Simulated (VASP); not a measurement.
**Zn3Ag4: relaxation of the atoms with PBE**

The system is Zn3Ag4, a slab with vacuum.

```
Ag Zn
1.0
     2.87226    0.00000    0.00000
     1.43571    2.48769    0.00000
     0.00000    0.00000   28.25265
Ag Zn
4 3
Direct
  0.33770 0.33770 0.26546
  0.34354 0.34354 0.42182
  0.34938 0.34938 0.57818
  0.35521 0.35521 0.73454
  0.67398 0.67398 0.34364
  0.67981 0.67981 0.50000
  0.68565 0.68565 0.65636
```

- Program: VASP 6.6.1
- Task: relaxation of the atoms
- Functional: PBE
- Potentials or basis: VASP PAW PBE potentials, release 64 (Ag, Zn)
- Cutoff: 520 eV
- k mesh: 8 × 8 × 1
- Occupations: fermi-dirac, width 0.05 eV
- Spin: no spin polarisation
- Dipole correction: yes
- Atoms held fixed (from 0): [0, 4, 1]
- Further INCAR settings: ALGO = Normal; EDIFF = 1e-06; IBRION = 2; EDIFFG = -0.02; NSW = 40

```yaml
Energy_gained_by_relaxing: 2.1 meV/atom
Ionic_steps: 16
Band_gap_on_the_k_mesh: none (metal or under the smearing width)
```

The path:
```csv
step,energy change (eV),largest force (eV/Å),pressure (GPa)
1,0.0000,0.1134,1.51
2,-0.0007,0.1148,1.49
3,-0.0023,0.1184,1.43
4,-0.0045,0.1259,1.33
5,-0.0045,0.1415,1.14
6,-0.0052,0.1335,1.24
7,-0.0062,0.1346,1.19
8,-0.0081,0.1383,1.10
9,-0.0070,0.2494,0.93
10,-0.0085,0.1424,1.04
11,-0.0099,0.1426,0.99
12,-0.0125,0.1473,0.87
13,-0.0120,0.1814,0.67
14,-0.0132,0.1514,0.79
15,-0.0145,0.1576,0.71
16,-0.0146,0.1710,0.68
```

Final structure:
```yaml
crystal:
  lattice:
    - [2.87226, 0.00000, 0.00000]
    - [1.43571, 2.48769, 0.00000]
    - [0.00000, 0.00000, 28.25265]
  atoms:
    - { symbol: Ag, position: [0.33770, 0.33770, 0.26546] }
    - { symbol: Ag, position: [0.34354, 0.34354, 0.42182] }
    - { symbol: Ag, position: [0.34945, 0.34945, 0.58166] }
    - { symbol: Ag, position: [0.35048, 0.35047, 0.74302] }
    - { symbol: Zn, position: [0.67397, 0.67398, 0.34364] }
    - { symbol: Zn, position: [0.67992, 0.67992, 0.50178] }
    - { symbol: Zn, position: [0.68413, 0.68413, 0.66233] }
```

Levels at points of the mesh, in eV from the Fermi level:
| k point | band 39 | band 40 | band 41 | band 42 | band 43 | band 44 |
| --- | --- | --- | --- | --- | --- | --- |
| (0.00, 0.00, 0.00) | -3.73 | -3.73 | -3.13 | -1.24 | -0.70 | 2.76 |
| (0.50, 0.00, 0.00) | -0.96 | -0.68 | -0.46 | 0.11 | 1.94 | 3.24 |
| (0.50, 0.50, 0.00) | -0.96 | -0.68 | -0.45 | 0.11 | 1.95 | 3.22 |

It took 34 min on 1 thread of AMD EPYC 9R45 (Zen 5), on a shared host, peak memory 0.42 GiB.
